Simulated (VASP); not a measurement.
# CrN (P-6m2) in VASP: notebook, part 2 of 3

VASP 6.6.1.

### 4 Single point, PBEsol (strain -0.050 along x and y, +0.050 along z, atoms carried along)

File INCAR:

```
PREC = Accurate
ENCUT = 520
EDIFF = 1E-7
ISMEAR = 0
SIGMA = 0.15
LREAL = False
LASPH = True
NELM = 100
ALGO = Normal
ISIF = 2
LWAVE = False
LCHARG = False
GGA = PS
NBANDS = 16
```

File KPOINTS:

```
Automatic mesh
0
Gamma
  21 21 18
```

File POSCAR:

```
CrN
1.0
    2.5381963840      0.0000000000      0.0000000000
   -1.2690981920      2.1981425483      0.0000000000
    0.0000000000      0.0000000000      2.7078902340
Cr N
1 1
Direct
    0.6666666667      0.3333333333      0.5000000000
    0.3333333333      0.6666666667      0.0000000000
```

On the command line:

```bash
cat potpaw_PBE.64/Cr_pv/POTCAR potpaw_PBE.64/N/POTCAR > POTCAR
mpirun -np 1 vasp_std > vasp.out
```

Run time: 44 s. Hardware: 1 thread of Intel Xeon 6975P-C (Granite Rapids), shared host; peak memory 0.22 GiB.

It converged, with:

* Free energy: -20.0704 eV
* Pressure: 10.1 GPa
* Band gap on the k mesh: none (metal or under the smearing width)

Stress tensor (GPa, compression positive):
```
 32.94   0.00   0.00
  0.00  32.94   0.00
  0.00   0.00 -35.51
```

Levels at points of the mesh, in eV from the Fermi level:
```csv
k point,band 4,band 5,band 6,band 7,band 8,band 9,band 10,band 11,band 12,band 13
"(0.00, 0.00, 0.00)",-19.08,-4.51,-4.01,-4.01,-3.53,0.34,0.34,2.32,2.32,6.37
"(0.00, 0.00, 0.50)",-16.83,-9.85,-3.06,-3.06,-1.57,-1.57,-0.27,2.18,2.18,6.37
```

Caveat: the PAW data sets were made with another functional, which shifts forces and pressure a little; the run has no spin polarisation. Spin polarisation is off, so any magnetic state and its effect on volume and gap are missing.

### 5 Single point, PBEsol (strain +0.000 along x and y, +0.050 along z, atoms carried along)

Changes to INCAR since step 4:

```diff
@@ -2,3 +2,3 @@
 ENCUT = 520
-EDIFF = 1E-7
+EDIFF = 1E-6
 ISMEAR = 0
```

KPOINTS is that of step 4.

File POSCAR:

```
CrN
1.0
    2.6717856673      0.0000000000      0.0000000000
   -1.3358928337      2.3138342614      0.0000000000
    0.0000000000      0.0000000000      2.7078902340
Cr N
1 1
Direct
    0.6666666667      0.3333333333      0.5000000000
    0.3333333333      0.6666666667      0.0000000000
```

Potentials or basis: VASP PAW PBE potentials, release 64 (Cr_pv, N).

On the command line:

```bash
cat potpaw_PBE.64/Cr_pv/POTCAR potpaw_PBE.64/N/POTCAR > POTCAR
mpirun -np 1 vasp_std > vasp.out
```

OUTCAR:

```text
PREC = Accurate
   ENCUT = 520
   EDIFF = 1E-6
   ISMEAR = 0
   LREAL = False
   LASPH = True
   NELM = 100
   ISIF = 2
   GGA = PS

 ion  position               nearest neighbor table
   1  0.667  0.333  0.500-   2 2.05   2 2.05   2 2.05   2 2.05   2 2.05   2 2.05
   2  0.333  0.667  0.000-   1 2.05   1 2.05   1 2.05   1 2.05   1 2.05   1 2.05

  LATTYP: Found a hexagonal cell.
 ALAT       =     2.6717856673
 C/A-ratio  =     1.0135132721

  Lattice vectors:

 A1 = (   2.6717856673,   0.0000000000,   0.0000000000)
 A2 = (  -1.3358928337,   2.3138342614,   0.0000000000)
 A3 = (   0.0000000000,   0.0000000000,   2.7078902340)

Analysis of symmetry for initial positions (statically):
=====================================================================
 Subroutine PRICEL returns:
 Original cell was already a primitive cell.

 Routine SETGRP: Setting up the symmetry group for a
 hexagonal supercell.

 Subroutine GETGRP returns: Found 12 space group operations
 (whereof 12 operations were pure point group operations)
 out of a pool of 24 trial point group operations.

The static configuration has the point symmetry D_3h.

Analysis of symmetry for dynamics (positions and initial velocities):
=====================================================================
 Subroutine PRICEL returns:
 Original cell was already a primitive cell.

 Routine SETGRP: Setting up the symmetry group for a
 hexagonal supercell.

 Subroutine GETGRP returns: Found 12 space group operations
 (whereof 12 operations were pure point group operations)
 out of a pool of 24 trial point group operations.

The dynamic configuration has the point symmetry D_3h.

 Subroutine INISYM returns: Found 12 space group operations
 (whereof 12 operations are pure point group operations),
 and found     1 'primitive' translations

----------------------------------------------------------------------------------------

                                     Primitive cell

  volume of cell :      16.7404

  direct lattice vectors                    reciprocal lattice vectors
     2.671785667  0.000000000  0.000000000     0.374281520  0.216091536  0.000000000
    -1.335892834  2.313834261  0.000000000     0.000000000  0.432183072  0.000000000
     0.000000000  0.000000000  2.707890234     0.000000000  0.000000000  0.369291187

  length of vectors
     2.671785667  2.671785667  2.707890234     0.432183072  0.432183072  0.369291187

  position of ions in fractional coordinates (direct lattice)
     0.666666667  0.333333333  0.500000000
     0.333333333  0.666666667  0.000000000

  ion indices of the primitive-cell ions
   primitive index   ion index
                 1           1
                 2           2

----------------------------------------------------------------------------------------

 KPOINTS: Automatic mesh

Automatic generation of k-mesh.
 Grid dimensions read from file:
 generate k-points for:   21   21   18

 Generating k-lattice:

  Cartesian coordinates                     Fractional coordinates (reciprocal lattice)
     0.017822930  0.010290073  0.000000000     0.047619048  0.000000000  0.000000000
     0.000000000  0.020580146  0.000000000     0.000000000  0.047619048  0.000000000
     0.000000000  0.000000000  0.020516177     0.000000000  0.000000000  0.055555556

  Length of vectors
     0.020580146  0.020580146  0.020516177

  Shift w.r.t. Gamma in fractional coordinates (k-lattice)
     0.000000000  0.000000000  0.000000000

 Subroutine IBZKPT returns following result:
 ===========================================

 Found    480 irreducible k-points:

 Following reciprocal coordinates:
            Coordinates               Weight
  0.000000  0.000000  0.000000      1.000000
  0.047619 -0.000000  0.000000      6.000000
  0.095238 -0.000000  0.000000      6.000000
  0.142857 -0.000000  0.000000      6.000000
  0.190476 -0.000000  0.000000      6.000000
  0.238095 -0.000000  0.000000      6.000000
[... 16 lines left out ...]
  0.142857  0.095238  0.000000     12.000000
  0.190476  0.095238  0.000000     12.000000
 [... further k-points ...]
   k-points           NKPTS =    480   k-points in BZ     NKDIM =    480   number of bands    NBANDS=     16
   number of dos      NEDOS =    301   number of ions     NIONS =      2
   total plane-waves  NPLWV =   8000
   dimension x,y,z NGX =    20 NGY =   20 NGZ =   20
   dimension x,y,z NGXF=    40 NGYF=   40 NGZF=   40
   ions per type =               1   1
   NGX,Y,Z   is equivalent  to a cutoff of  12.44, 12.44, 12.28 a.u.
   NGXF,Y,Z  is equivalent  to a cutoff of  24.89, 24.89, 24.56 a.u.
 SYSTEM =  unknown system
   PREC   = accura    normal or accurate (medium, high low for compatibility)
   ISTART =      0    job   : 0-new  1-cont  2-samecut
   ICHARG =      2    charge: 1-file 2-atom 10-const
   ISPIN  =      1    spin polarized calculation?
   LNONCOLLINEAR =      F non collinear calculations
   LSORBIT =      F    spin-orbit coupling
   LASPH  =      T    aspherical Exc in radial PAW
   ENCUT  =  520.0 eV  38.22 Ry    6.18 a.u.   4.97  4.97  5.03*2*pi/ulx,y,z
   NELM   =    100;   NELMIN=  2; NELMDL= -5     # of ELM steps
   EDIFF  = 0.1E-05   stopping-criterion for ELM
   LREAL  =      F    real-space projection
   EDIFFG = 0.1E-04   stopping-criterion for IOM
   NSW    =      0    number of steps for IOM
   IBRION =     -1    ionic relax: 0-MD 1-quasi-New 2-CG
   NFREE  =      0    steps in history (QN), initial steepest desc. (CG)
   ISIF   =      2    stress and relaxation
   ISYM   =      2    0-nonsym 1-usesym 2-fastsym
   POTIM  = 0.5000    time-step for ionic-motion
   TEBEG  =    0.0;   TEEND  =   0.0 temperature during run
   PSTRESS=    0.0 pullay stress
   NELECT =      17.0000    total number of electrons
   NUPDOWN=      -1.0000    fix difference up-down
   EMIN   =  10.00;   EMAX   =-10.00  energy-range for DOS
   EFERMI =   0.00;   METHOD = LEGACY
   ISMEAR =     0;   SIGMA  =   0.15  broadening in eV -4-tet -1-fermi 0-gaus
   EFERMI_NEDOS =   21; number of points for ismear=-14 and -15
   IALGO  =     38    algorithm
   IMIX   =      4    mixing-type and parameters
     AMIX     =   0.40;   BMIX     =  1.00
     AMIX_MAG =   1.60;   BMIX_MAG =  1.00
  volume/ion in A,a.u.               =       8.37        56.48
  Fermi-wavevector in a.u.,A,eV,Ry     =   1.645519  3.109580 36.840929  2.707732
  Thomas-Fermi vector in A             =   2.735302
   LORBIT       =      0    0 simple, 1 ext, 2 COOP (PROOUT), +10 PAW based schemes
   GGA     = PS    functional components
   LHFCALC =     F    Hartree Fock is set to
   AEXX    =    0.0000 exact exchange contribution
   IVDW    =     0    specifies the selected vdW correction
   LEPSILON=     F    determine dielectric tensor
   LRPA    =     F    only Hartree local field effects (RPA)
 non-spin polarized calculation
 Gauss-broadening in eV      SIGMA  =   0.15
  energy-cutoff  :      520.00
  volume of cell :       16.74
 maximum number of plane-waves:       468
 NGX is ok and might be reduce to    20
   NGX =  9   NGY =  9   NGZ = 11

 number of electron      16.9999992 magnetization

 Free energy of the ion-electron system (eV)
  ---------------------------------------------------
  ext. energy  EPLUGINS =         0.00000000
  ---------------------------------------------------
  free energy    TOTEN  =       -20.15102868 eV

  energy without entropy =      -20.13524349  energy(sigma->0) =      -20.14313608

 E-fermi :  11.2180     XC(G=0): -14.0203

 val. band max:       11.2161612913   @ k =   0.2857  -0.0000   0.5000
 cond. band min:      11.2210951978   @ k =   0.2857   0.0476   0.2778
 fundamental gap:      0.0049339065
 Fermi energy:        11.2180331362

 k-point     1 :       0.0000    0.0000    0.0000
  band No.  band energies     occupation
      1     -32.7088      2.00000
      2     -32.3445      2.00000
      3     -32.3445      2.00000
      4      -6.9614      2.00000
      5       7.2647      2.00000
      6       7.2647      2.00000
[... 8 lines left out ...]
     15      25.9826      0.00000
     16      29.4541      0.00000
[... 419 lines left out ...]
 k-point    24 :       0.1905    0.0952    0.0000
  band No.  band energies     occupation
      1     -32.6743      2.00000
      2     -32.5864      2.00000
      3     -32.4114      2.00000
      4      -5.7955      2.00000
      5       4.9410      2.00000
      6       6.9985      2.00000
[... 8 lines left out ...]
     15      25.6859      0.00000
     16      27.8639      0.00000

 [... further k-points ...]

------------------------ aborting loop because EDIFF is reached ----------------------------------------

  FORCE on cell =-STRESS in cart. coord.  units (eV):
  Direction    XX          YY          ZZ          XY          YZ          ZX
  --------------------------------------------------------------------------------------
  -------------------------------------------------------------------------------------
  Total       -1.4393868     -1.4393868     -5.0406594      0.0000000     -0.0000000      0.0000000
  in kB     -137.7600146   -137.7600146   -482.4285711      0.0000000     -0.0000000      0.0000000
  external PRESSURE =    -252.6495334 kB  Pullay stress =       0.0000000 kB

 VOLUME and BASIS-vectors are now :
 -----------------------------------------------------------------------------
  energy-cutoff  :      520.00
  volume of cell :       16.74
      direct lattice vectors                 reciprocal lattice vectors
     2.671785667  0.000000000  0.000000000     0.374281520  0.216091536  0.000000000
    -1.335892834  2.313834261  0.000000000     0.000000000  0.432183072  0.000000000
     0.000000000  0.000000000  2.707890234     0.000000000  0.000000000  0.369291187

 POSITION                                       TOTAL-FORCE (eV/Angst)
 -----------------------------------------------------------------------------------
      1.33589      0.77128      1.35395        -0.000000      0.000000      0.000000
     -0.00000      1.54256      0.00000         0.000000      0.000000      0.000000
 -----------------------------------------------------------------------------------
    total drift:                                0.000000     -0.000000      0.000000

  FREE ENERGIE OF THE ION-ELECTRON SYSTEM (eV)
  ---------------------------------------------------
  free  energy   TOTEN  =       -20.1510286795 eV

  energy  without entropy=      -20.1352434883  energy(sigma->0) =      -20.14313608
```

OSZICAR:

```text
N       E                     dE             d eps       ncg     rms          rms(c)
DAV:   1     0.126506092033E+03    0.12651E+03   -0.94707E+03 15400   0.124E+03
DAV:   2    -0.203344375814E+02   -0.14684E+03   -0.13819E+03 17112   0.343E+02
DAV:   3    -0.248878805345E+02   -0.45534E+01   -0.45175E+01 20224   0.669E+01
DAV:   4    -0.249171917680E+02   -0.29311E-01   -0.29305E-01 16896   0.577E+00
DAV:   5    -0.249174053884E+02   -0.21362E-03   -0.21362E-03 16992   0.465E-01    0.232E+01
DAV:   6    -0.229546259404E+02    0.19628E+01   -0.17654E+01 19112   0.682E+01    0.151E+01
DAV:   7    -0.203814445439E+02    0.25732E+01   -0.79446E+00 18224   0.437E+01    0.632E+00
DAV:   8    -0.201557516152E+02    0.22569E+00   -0.54231E-01 15832   0.114E+01    0.109E+00
DAV:   9    -0.201515433380E+02    0.42083E-02   -0.34110E-02 18080   0.187E+00    0.465E-01
DAV:  10    -0.201514022878E+02    0.14105E-03   -0.21234E-03 16904   0.440E-01    0.258E-01
DAV:  11    -0.201510387862E+02    0.36350E-03   -0.97416E-04 16072   0.497E-01    0.455E-02
DAV:  12    -0.201510315115E+02    0.72747E-05   -0.15092E-05 18072   0.585E-02    0.288E-02
DAV:  13    -0.201510289828E+02    0.25287E-05   -0.38371E-06 17944   0.275E-02    0.487E-03
DAV:  14    -0.201510286795E+02    0.30332E-06   -0.60801E-07  7960   0.648E-03
   1 F= -.20151029E+02 E0= -.20143136E+02  d E =-.157852E-01
```

stdout:

```text
POSCAR found type information on POSCAR CrN
 POSCAR found :  2 types and       2 ions
 scaLAPACK will be used
 -----------------------------------------------------------------------------
|                                                                             |
|                                                                             |
|     You enforced a specific xc type in the INCAR file but a different       |
|     I HOPE YOU KNOW WHAT YOU ARE DOING!                                     |
|                                                                             |
 -----------------------------------------------------------------------------

 LDA part: xc-table for (Slater+PW92), standard interpolation
 POSCAR, INCAR and KPOINTS ok, starting setup
 FFT: planning ... GRIDC
 FFT: planning ... GRID_SOFT
 FFT: planning ... GRID
 WAVECAR not read
 entering main loop
```

Wall time 40 s (1 thread of Intel Xeon 6975P-C (Granite Rapids), shared host); peak memory 0.23 GiB.

Results:

* Free energy: -20.1510 eV
* Pressure: -25.3 GPa
* Band gap on the k mesh: none (metal or under the smearing width)

Stress tensor (GPa, compression positive):
```
-13.78   0.00   0.00
  0.00 -13.78   0.00
  0.00   0.00 -48.24
```

Caveat: so large a pressure means that the cell lies far from this level's equilibrium, or that cutoff or potentials fall short; the potentials were made for another functional, which shifts forces and pressure; the run has no spin polarisation.

(Part 2 of 3 ends here.)
